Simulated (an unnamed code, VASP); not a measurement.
**Cross-check of InRh between VASP and the unnamed code**

Wanted: the spread between two codes on one cell, functional and k mesh. The cell is taken from a series of runs on this material, whose earlier steps may have relaxed, scaled, displaced or heated it; both programs get it as it stands.

Calculated with the unnamed code; plane waves, with VASP 6.6.1 beside it; LDA.

### 1. Set-up

It takes space group Pm-3m (No. 221, cubic). Conventional cell: a = 3.196 Å, b = 3.196 Å, c = 3.196 Å, α = 90.00°, β = 90.00°, γ = 90.00°. In has 8 Rh at 2.77 Å nearest. Rh has 8 In at 2.77 Å nearest. Farther neighbours are not listed.

### 2. The unnamed code: relaxation of cell and atoms, LDA

The unnamed code runs on its default PAW (the set named soft_2) files.

The relaxed volume is the usual yardstick between codes: in a stiff, nearly cubic crystal its relative difference is about their pressure difference at one cell divided by the bulk modulus.

File input.yaml:

```yaml
crystal:
  lattice:
    - [3.196, 0.0, 0.0]
    - [0.0, 3.196, 0.0]
    - [0.0, 0.0, 3.196]
  atoms:
    - { symbol: In, position: [0.5, 0.5, 0.5] }
    - { symbol: Rh, position: [0.0, 0.0, 0.0] }
kpoints:
  mp_grid: { grid: [12, 12, 12] }
hamiltonian:
  xc: lda
scf:
  occupations: { method: gaussian, width: 0.1 }
output:
  forces: true
  stress: true
  eigenvalues: true
  write_density: true
  write_potential: true
  elf: true
  volumetric_format: npy
relax:
  adjacent_minimum: "off"
  f_tol: 0.005
  max_steps: 80
  cell: { stress_tol: 0.05 }
```

Command:

```sh
$ dft run input.yaml --threads 2 --pin off --max-ram 5120MiB --backend cpu --events-out ev --progress --plain --runs-dir out
```

Numbers of over 12 decimals in the logs are rounded to 6 here.

The log of the run:

```text
Engine: dft, x86_64-unknown-linux-gnu
Pseudopotentials: kind: paw
Pseudopotential: In, paw, valence charge 13, recommended cutoff 420 eV (normal), In.paw
Pseudopotential: Rh, paw, valence charge 17, recommended cutoff 420 eV (normal), Rh.paw
Functional definition: SPW92
  exchange = slater_x
  correlation = pw_c
Crystal: 2 atoms, lattice volume = 32.645 Å³
Basis set: ecut = 420 eV, 619 PW (Γ)
Bands: 19, of which v1, the nominal top of the filled ones, is band 15 counted from 1 (14 counted from 0)
Symmetry: 48 space group operations
Space group: Pm-3m (ITA 221), of the structure as read, at distance tolerance 3.2e-5 Å
k-points: 84 of 1728
Non-local potential: In, projectors of the file, l = 0: 2, l = 1: 2, l = 2: 2, l = 3: 2
Non-local potential: Rh, projectors of the file, l = 0: 3, l = 1: 2, l = 2: 2, l = 3: 1
PAW form: soft (Blöchl's): semilocal exchange-correlation on the pseudo side does not see the compensation charge
PAW frozen core: In, regenerated for the run's functional, and the local potential with it (the file was generated under x = pbe(κ = 0.804, μ = 0.219515), c = pbe(β = 0.066725))
PAW frozen core: Rh, regenerated for the run's functional, and the local potential with it (the file was generated under x = pbe(κ = 0.804, μ = 0.219515), c = pbe(β = 0.066725))
PAW one-centre angular grid: In, 590 points (default); XC on 64 Gauss nodes
PAW one-centre angular grid: Rh, 590 points (default); XC on 64 Gauss nodes
Initial density: superposition of atomic densities (neutral atoms: chi_scale 0, normalization atom), corrected by the library's trained network
Initial wavefunctions: pseudopotential atomic-orbital guess
Functional: x = slater, c = lda
SCF iter   1: F=—  HF=-11736.693516 eV  |F-HF|=—  |Δ(HF+E_count)|=         —  Δρ=1.39e-2  dr2=6.50e-2  ethr=1.77e-3  ⟨swp⟩=5.6  Hψ=6900  notcnv=0
preconditioner: auto → none  [metal: Δε(μ)=0.024 eV  Ē_g=13.593 eV  σ=0.100 eV  W_gap=0.13  n_scr=6 (ndim 8)  ℏωp=30.5 eV  f_vac=0.000  D(μ)=1.35/eV (n_scr^D=6)  sad-step TF]
SCF iter   2: F=—  HF=-11736.684023 eV  |F-HF|=—  |Δ(HF+E_count)|=   9.49e-3  Δρ=7.81e-3  dr2=2.49e-2  ethr=2.17e-4  ⟨swp⟩=1.1  Hψ=2273  notcnv=0
SCF iter   3: F=—  HF=-11736.678788 eV  |F-HF|=—  |Δ(HF+E_count)|=   5.24e-3  Δρ=1.75e-3  dr2=6.33e-4  ethr=8.32e-5  ⟨swp⟩=2.0  Hψ=1881  notcnv=0
SCF iter   4: F=—  HF=-11736.678530 eV  |F-HF|=—  |Δ(HF+E_count)|=   2.58e-4  Δρ=2.77e-4  dr2=1.79e-5  ethr=2.11e-6  ⟨swp⟩=2.0  Hψ=2139  notcnv=0
SCF iter   5: F=—  HF=-11736.678529 eV  |F-HF|=—  |Δ(HF+E_count)|=   1.14e-6  Δρ=6.48e-5  dr2=5.17e-7  ethr=5.96e-8  ⟨swp⟩=2.2  Hψ=2271  notcnv=0
SCF iter   6: F=-11736.678529 eV  HF=-11736.678529 eV  |F-HF|=2.50e-9  |Δ(HF+E_count)|=   7.54e-9  Δρ=7.68e-6  dr2=7.86e-9  ethr=3.33e-10  ⟨swp⟩=10.0  Hψ=11239  notcnv=0
SCF 1 converged in 6 iterations: F = -11736.678529 eV  dr2 = 7.86e-9
  greatest PAW one-centre occupation: 1.000 electrons in one spin orbital (limit 2), on the Rh atom at site 1 (counted from 0), in its partial waves of l = 0
relax step   1: F+E_penalty+E_count = -11736.67852865 eV  Δ(F+E_penalty+E_count) = +0.000e0 eV  max|allowed force component| = 2.636e-29 eV/Å  Δτ_max = 0.0000 Å  P = -5.837 GPa  Ω = 32.645 Å³  (6 SCF iters, dr2 threshold 1.00e-7 eV, accepted)
[...]
relax step   3: F+E_penalty+E_count = -11736.69899954 eV  Δ(F+E_penalty+E_count) = -2.047e-2 eV  max|allowed force component| = 2.695e-29 eV/Å  Δτ_max = 0.0000 Å  P = -0.632 GPa  Ω = 31.676 Å³  energy of the carried Pulay correction = +4.175e-4 eV  (7 SCF iters, accepted)
[...]
relax step   4: F+E_penalty+E_count = -11736.69925845 eV  Δ(F+E_penalty+E_count) = -2.589e-4 eV  max|allowed force component| = 5.029e-30 eV/Å  Δτ_max = 0.0000 Å  P = +0.045 GPa  Ω = 31.563 Å³  energy of the carried Pulay correction = +4.673e-4 eV  (6 SCF iters, dr2 threshold 2.00e-7 eV, accepted)
[...]
relax step   5: F+E_penalty+E_count = -11736.69878273 eV  Δ(F+E_penalty+E_count) = +4.757e-4 eV  max|allowed force component| = 4.832e-30 eV/Å  Δτ_max = 0.0000 Å  P = +0.049 GPa  Ω = 31.563 Å³  stress off target by 4.88e-2 GPa  SCF on the basis re-selected at this cell (its energy is not comparable with the rows above)  (9 SCF iters)
basis re-selected at this cell: Δ(F+E_penalty+E_count) = +4.757e-4 eV, ΔP = +0.003 GPa vs the last step (what re-selecting the basis moved, of the pressure what is left beyond the Pulay correction that the steps carried, after the strain that the cell walked since its last selection, with what the two solves' SCF thresholds leave and, on support functions, any second-order correction that the steps lacked; it is no m [...]
SCF converged after 9 iterations
Free energy (F): -11736.698783 eV
Harris-Foulkes:  -11736.698783 eV  (|F-HF|=1.82e-12)
Internal energy: -11736.691738 eV  (E = F + TS)
E sigma→0 (E₀):  -11736.695260 eV
Entropy (-TS):   -0.007045 eV (-3.522 meV/atom)
Fermi energy:    18.649074 eV
--- Per-component energies (eV) ---
  E_band       = -61.987831
  E_kinetic    = 825.429946
  E_local      = -2563.741736  (includes V_loc(G=0)·N_el)
  E_nonlocal   = 734.161385
  E_hartree    = 953.583773
  E_xc         = -436.085527
  E_vxc        = -381.901719  (∫ρ·V_xc dr)
  E_paw        = -7482.900974  (= ΣΔE_a)
  E_vpaw       = -583.104029  (= ΣTr[D̂ρ^β])
  E_aug_tail   = 0.000777  (compensation charges beyond the density's cutoff)
  E_ewald      = -3768.046401
  E_core_change = 0.907019  (= ΣΔE_core)
  E_smearing   = -0.007045  (= −TS)
  E_closure    = 0.000000  (closes the sum)
  Σ components = -11736.698783   (vs F -11736.698783, Δ=0.00e0)
--- Forces (eV/Å), atoms counted from 1 ---
  atom   1  In    -0.00000000    -0.00000000     0.00000000
  atom   2  Rh    -0.00000000     0.00000000    -0.00000000
  max |Σ_I F_I| component: 9.27e-30 eV/Å
--- Stress (GPa, compression-positive) ---
        0.048849      -0.000000       0.000000
        0.000000       0.048849       0.000000
        0.000000       0.000000       0.048849
  P = ⅓ Tr σ = 0.0488 GPa (0.488 kbar)
--- Band table (eV; the first three rows and the last of 84) ---
  k-point 0: bands = [... 11 lower, 15.0865, 17.3645, 17.3645, 17.3645, 23.2287, 23.2287, 23.2287, 29.9161]
  k-point 1: bands = [... 11 lower, 15.1050, 17.2252, 17.2252, 17.3553, 22.5343, 23.5181, 23.5181, 30.1802]
  k-point 2: bands = [... 11 lower, 15.1099, 16.8878, 16.8878, 17.3300, 21.1217, 24.3057, 24.3057, 30.1989]
  k-point 83: bands = [... 11 lower, 13.6176, 18.1510, 18.1510, 18.8735, 23.0489, 23.0489, 23.0489, 24.5036]
--- Relaxed structure (4 steps of the walk, 3 accepted, 1 SCFs on fresh bases) ---
  F+E_penalty+E_count = -11736.69878273 eV   max|allowed force component| = 4.832e-30 eV/Å   (the final SCF, on the basis selected at the relaxed cell)
  cell:  # Å, volume = 31.5627 Å³
    - [3.160274, 0, 0]
    - [0, 3.160274, 0.0]
    - [0, 0.0, 3.160274]
  atoms:
    - { symbol: In, position: [0.5, 0.5, 0.5] }
    - { symbol: Rh, position: [0, 0, 0] }
```

It took 2.6 s on 2 threads of AMD EPYC 9R45 (Zen 5), shared host; peak memory 0.43 GiB.

The column dr2 measures how far the density is from self-consistency, as an energy; F and HF (Harris–Foulkes) agree once it is small.

### 3. VASP: relaxation of cell and atoms, LDA

The same cell, functional (in two slightly different forms), mesh and smearing now go to VASP, with its own data sets.

Lines of VASP's logs that name or quote its potential files are left out.

File INCAR:

```
SYSTEM = InRh
ALGO = Normal ; EDIFF = 1E-6
EDIFFG = -0.005 ; ENCUT = 600
IBRION = 2 ; ISIF = 3
ISMEAR = 0 ; LASPH = .True.
LCHARG = .False. ; LREAL = .False.
LWAVE = .False. ; NELM = 100
NSW = 100 ; PREC = Accurate
SIGMA = 0.1
```

File POSCAR:

```
InRh
1.0
    3.1960000000      0.0000000000      0.0000000000
    0.0000000000      3.1960000000      0.0000000000
    0.0000000000      0.0000000000      3.1960000000
In Rh
1 1
Direct
    0.5000000000      0.5000000000      0.5000000000
    0.0000000000      0.0000000000      0.0000000000
```

File KPOINTS:

```
k-points
0
Gamma
  12 12 12
  0 0 0
```

Potentials, in the order of the species: In_d and Rh_pv (LDA family, release 64).

Command:

```sh
$ mpirun -np 1 vasp_std > vasp.out
```

The log of the run:

```text
[banner, memory and clock lines left out]
POSCAR found type information on POSCAR InRh
 POSCAR found :  2 types and       2 ions
 LDA part: xc-table for (Slater(with rela. corr.)+CA(PZ))
 , standard interpolation
 POSCAR, INCAR and KPOINTS ok, starting setup
 FFT: planning ... GRIDC
 FFT: planning ... GRID_SOFT
 FFT: planning ... GRID
 WAVECAR not read
 entering main loop
N       E                     dE             d eps       ncg     rms          rms(c)
DAV:   1     0.277318706411E+03    0.27732E+03   -0.17292E+04  3192   0.245E+03
DAV:   2     0.931687692129E+00   -0.27639E+03   -0.27044E+03  3124   0.527E+02
DAV:   3    -0.127179638324E+02   -0.13650E+02   -0.13228E+02  3372   0.125E+02
DAV:   4    -0.130673374731E+02   -0.34937E+00   -0.34852E+00  3706   0.189E+01
DAV:   5    -0.130795526545E+02   -0.12215E-01   -0.12213E-01  4140   0.370E+00    0.843E+00
DAV:   6    -0.128485231365E+02    0.23103E+00   -0.90396E-01  3502   0.114E+01    0.341E+00
DAV:   7    -0.128037353681E+02    0.44788E-01   -0.25187E-01  3894   0.623E+00    0.203E+00
DAV:   8    -0.127867015618E+02    0.17034E-01   -0.57499E-02  3514   0.207E+00    0.491E-01
DAV:   9    -0.127850008105E+02    0.17008E-02   -0.27377E-03  3756   0.851E-01    0.754E-02
DAV:  10    -0.127849568461E+02    0.43964E-04   -0.75913E-05  3888   0.137E-01    0.488E-02
DAV:  11    -0.127849541148E+02    0.27313E-05   -0.66793E-06  3436   0.259E-02    0.956E-03
DAV:  12    -0.127849541159E+02   -0.10850E-08   -0.16880E-07  1738   0.496E-03
   1 F= -.12784954E+02 E0= -.12781308E+02  d E =-.127850E+02
[...]
2 F= -.12753796E+02 E0= -.12750422E+02  d E =0.311586E-01
[...]
3 F= -.12801196E+02 E0= -.12797666E+02  d E =-.162420E-01
       N       E                     dE             d eps       ncg     rms          rms(c)
DAV:   1    -0.128013988234E+02   -0.20358E-03   -0.37015E-03  3460   0.947E-01    0.109E-01
DAV:   2    -0.128012383727E+02    0.16045E-03   -0.17616E-03  3134   0.371E-01    0.443E-02
DAV:   3    -0.128012026949E+02    0.35678E-04   -0.20737E-04  3718   0.167E-01    0.125E-02
DAV:   4    -0.128011996839E+02    0.30110E-05   -0.11062E-05  3896   0.582E-02    0.126E-02
DAV:   5    -0.128011996606E+02    0.23334E-07   -0.25548E-07  1572   0.565E-03
   4 F= -.12801200E+02 E0= -.12797671E+02  d E =-.162455E-01
[... lines that VASP prints between these steps are left out, but for these:]
 ZBRENT: interpolating
 reached required accuracy - stopping structural energy minimisation
```

From OUTCAR (step 3):

```text
 ion  position               nearest neighbor table
   1  0.500  0.500  0.500-   2 2.77   2 2.77   2 2.77   2 2.77   2 2.77   2 2.77   2 2.77   2 2.77

   2  0.000  0.000  0.000-   1 2.77   1 2.77   1 2.77   1 2.77   1 2.77   1 2.77   1 2.77   1 2.77

----------------------------------------------------------------------------------------

  volume of cell :      32.6453

  direct lattice vectors                    reciprocal lattice vectors
     3.196000000  0.000000000  0.000000000     0.312891114  0.000000000  0.000000000
     0.000000000  3.196000000  0.000000000     0.000000000  0.312891114  0.000000000
     0.000000000  0.000000000  3.196000000     0.000000000  0.000000000  0.312891114

 Following reciprocal coordinates:
            Coordinates               Weight
  0.000000  0.000000  0.000000      1.000000
  0.083333  0.000000  0.000000      6.000000
  0.166667  0.000000  0.000000      6.000000
  0.250000  0.000000  0.000000      6.000000
  0.333333  0.000000  0.000000      6.000000
  0.416667  0.000000  0.000000      6.000000
  0.500000  0.000000  0.000000      3.000000
  0.083333  0.083333  0.000000     12.000000
  0.166667  0.083333  0.000000     24.000000
  0.250000  0.083333  0.000000     24.000000
  0.333333  0.083333  0.000000     24.000000
  0.416667  0.083333  0.000000     24.000000
  0.500000  0.083333  0.000000     12.000000
  0.166667  0.166667  0.000000     12.000000
  0.250000  0.166667  0.000000     24.000000
  0.333333  0.166667  0.000000     24.000000
  0.416667  0.166667  0.000000     24.000000
  0.500000  0.166667  0.000000     12.000000
  0.250000  0.250000  0.000000     12.000000
  0.333333  0.250000  0.000000     24.000000
  0.416667  0.250000  0.000000     24.000000
  0.500000  0.250000  0.000000     12.000000
  0.333333  0.333333  0.000000     12.000000
  0.416667  0.333333  0.000000     24.000000
 [... further k-points ...]
   k-points           NKPTS =     84   k-points in BZ     NKDIM =     84   number of bands    NBANDS=     18
[...]
15      11.8908      0.78811
     16      20.7833      0.00000
     17      22.1532      0.00000
     18      22.8162      0.00000

 k-point    14 :       0.1667    0.1667    0.0000
  band No.  band energies     occupation
      1     -34.1404      2.00000
      2     -34.1387      2.00000
      3     -34.1187      2.00000
      4      -3.0914      2.00000
      5      -2.9832      2.00000
      6      -2.7077      2.00000
      7      -2.6731      2.00000
      8      -2.6311      2.00000
      9       2.0705      2.00000
     10       8.3252      2.00000
     11       8.4579      2.00000
     12       9.6177      2.00000
     13       9.9488      2.00000
     14      10.4223      2.00000
     15      14.9549      0.00000
     16      15.4815      0.00000
     17      18.3610      0.00000
     18      23.1541      0.00000

 k-point    15 :       0.2500    0.1667    0.0000
  band No.  band energies     occupation
      1     -34.1589      2.00000
      2     -34.1378      2.00000
      3     -34.1172      2.00000
      4      -3.0616      2.00000
      5      -2.8743      2.00000
      6      -2.7568      2.00000
      7      -2.7029      2.00000
      8      -2.6371      2.00000
      9       2.6526      2.00000
     10       8.1987      2.00000
     11       8.4849      2.00000
     12       9.3354      2.00000
     13       9.7363      2.00000
     14      10.3707      2.00000
     15      13.6491      0.00000
     16      16.1725      0.00000
     17      19.3017      0.00000
     18      22.7181      0.00000

 k-point    16 :       0.3333    0.1667    0.0000
  band No.  band energies     occupation
      1     -34.1781      2.00000
      2     -34.1362      2.00000
      3     -34.1158      2.00000
      4      -3.0393      2.00000
      5      -2.8043      2.00000
      6      -2.7586      2.00000
      7      -2.7368      2.00000
      8      -2.6387      2.00000
      9       3.4373      2.00000
     10       7.6509      2.00000
     11       8.4987      2.00000
     12       9.2680      2.00000
     13       9.5220      2.00000
     14      10.3471      2.00000
     15      12.5665      0.00000
     16      17.1730      0.00000
     17      20.4711      0.00000
     18      22.0025      0.00000

 [... further k-points ...]

------------------------ aborting loop because EDIFF is reached ----------------------------------------

  FORCE on cell =-STRESS in cart. coord.  units (eV):
  Direction    XX          YY          ZZ          XY          YZ          ZX
  --------------------------------------------------------------------------------------
  augment   259.96835   259.96835   259.96835     0.00000     0.00000     0.00000
  -------------------------------------------------------------------------------------
  Total        0.0088571      0.0088571      0.0088571     -0.0000000     -0.0000000      0.0000000
  in kB        0.4479389      0.4479389      0.4479389     -0.0000000     -0.0000000      0.0000000
  external PRESSURE =       0.4479389 kB  Pullay stress =       0.0000000 kB

 VOLUME and BASIS-vectors are now :
 -----------------------------------------------------------------------------
  energy-cutoff  :      600.00
  volume of cell :       31.68
      direct lattice vectors                 reciprocal lattice vectors
     3.164178823 -0.000000000 -0.000000000     0.316037764  0.000000000 -0.000000000
    -0.000000000  3.164178823 -0.000000000     0.000000000  0.316037764  0.000000000
     0.000000000 -0.000000000  3.164178823     0.000000000  0.000000000  0.316037764

 POSITION                                       TOTAL-FORCE (eV/Angst)
 -----------------------------------------------------------------------------------
      1.58209      1.58209      1.58209        -0.000000     -0.000000      0.000000
      0.00000      0.00000      0.00000         0.000000      0.000000      0.000000
 -----------------------------------------------------------------------------------
    total drift:                                0.000000      0.000000      0.000000

  FREE ENERGIE OF THE ION-ELECTRON SYSTEM (eV)
  ---------------------------------------------------
  free  energy   TOTEN  =       -12.8011996606 eV

  energy  without entropy=      -12.7941424054  energy(sigma->0) =      -12.79767103

 reached required accuracy - stopping structural energy minimisation

[... 8 further parts left out ...]
```

CONTCAR:

```
InRh
   1.00000000000000
     3.1641788233886285   -0.0000000000000000   -0.0000000000000000
    -0.0000000000000000    3.1641788233886285   -0.0000000000000000
     0.0000000000000000   -0.0000000000000000    3.1641788233886285
  In              Rh
     1     1
Direct
     0.5000000000000000    0.5000000000000000    0.5000000000000000
     0.0000000000000000    0.0000000000000000    0.0000000000000000
```

### 4. Side by side

Known differences besides the potentials themselves: the two LDA forms differ slightly; the data sets hold 30 valence electrons in the unnamed code (on its default PAW (the set named soft_2) files) and 28 in VASP; the cutoff is 420 eV in the unnamed code and 600 eV in VASP; VASP's log shows a relativistic correction to its local exchange, the unnamed code's none; the unnamed code adds a Pulay correction to the stress that steers its cell, VASP none. Total energies have different zeros and are not compared.

Both answers:

| quantity | unnamed code | VASP | difference |
| --- | --- | --- | --- |
| volume (Å³) | 31.56 | 31.68 | -0.37 % |
| edge a after relaxation, in the typed setting (Å) | 3.160 | 3.164 | -0.12 % |

### 5. Outcome

* difference in volume (relaxation of cell and atoms, LDA): -0.37 %

The difference in volume is -0.37 % (relaxation of cell and atoms, LDA), within the 1.2 % picked in this series as the mark of a large difference, as far as the stopping tolerances let one tell. The data sets hold unlike numbers of valence electrons (30 in the unnamed code and 28 in VASP), so part of the differences may come from the potentials. How closely two codes agree says nothing of how well the functional describes the real material.

[Lines on the potential files, build, host, timing and source positions are cut from VASP's logs without a mark.]

[Logs are printed without paths, hosts, clocks, repeated set-up lines and the standing remarks that a program may print on its own settings, such as how far it seeks lower states.]

[Hosts, paths, dates, database ids (printed as entryN), source tags and the programs' standing remarks are cut or masked in the printed files.]

[VASP runs that did not converge can be left out without a line of their own.]
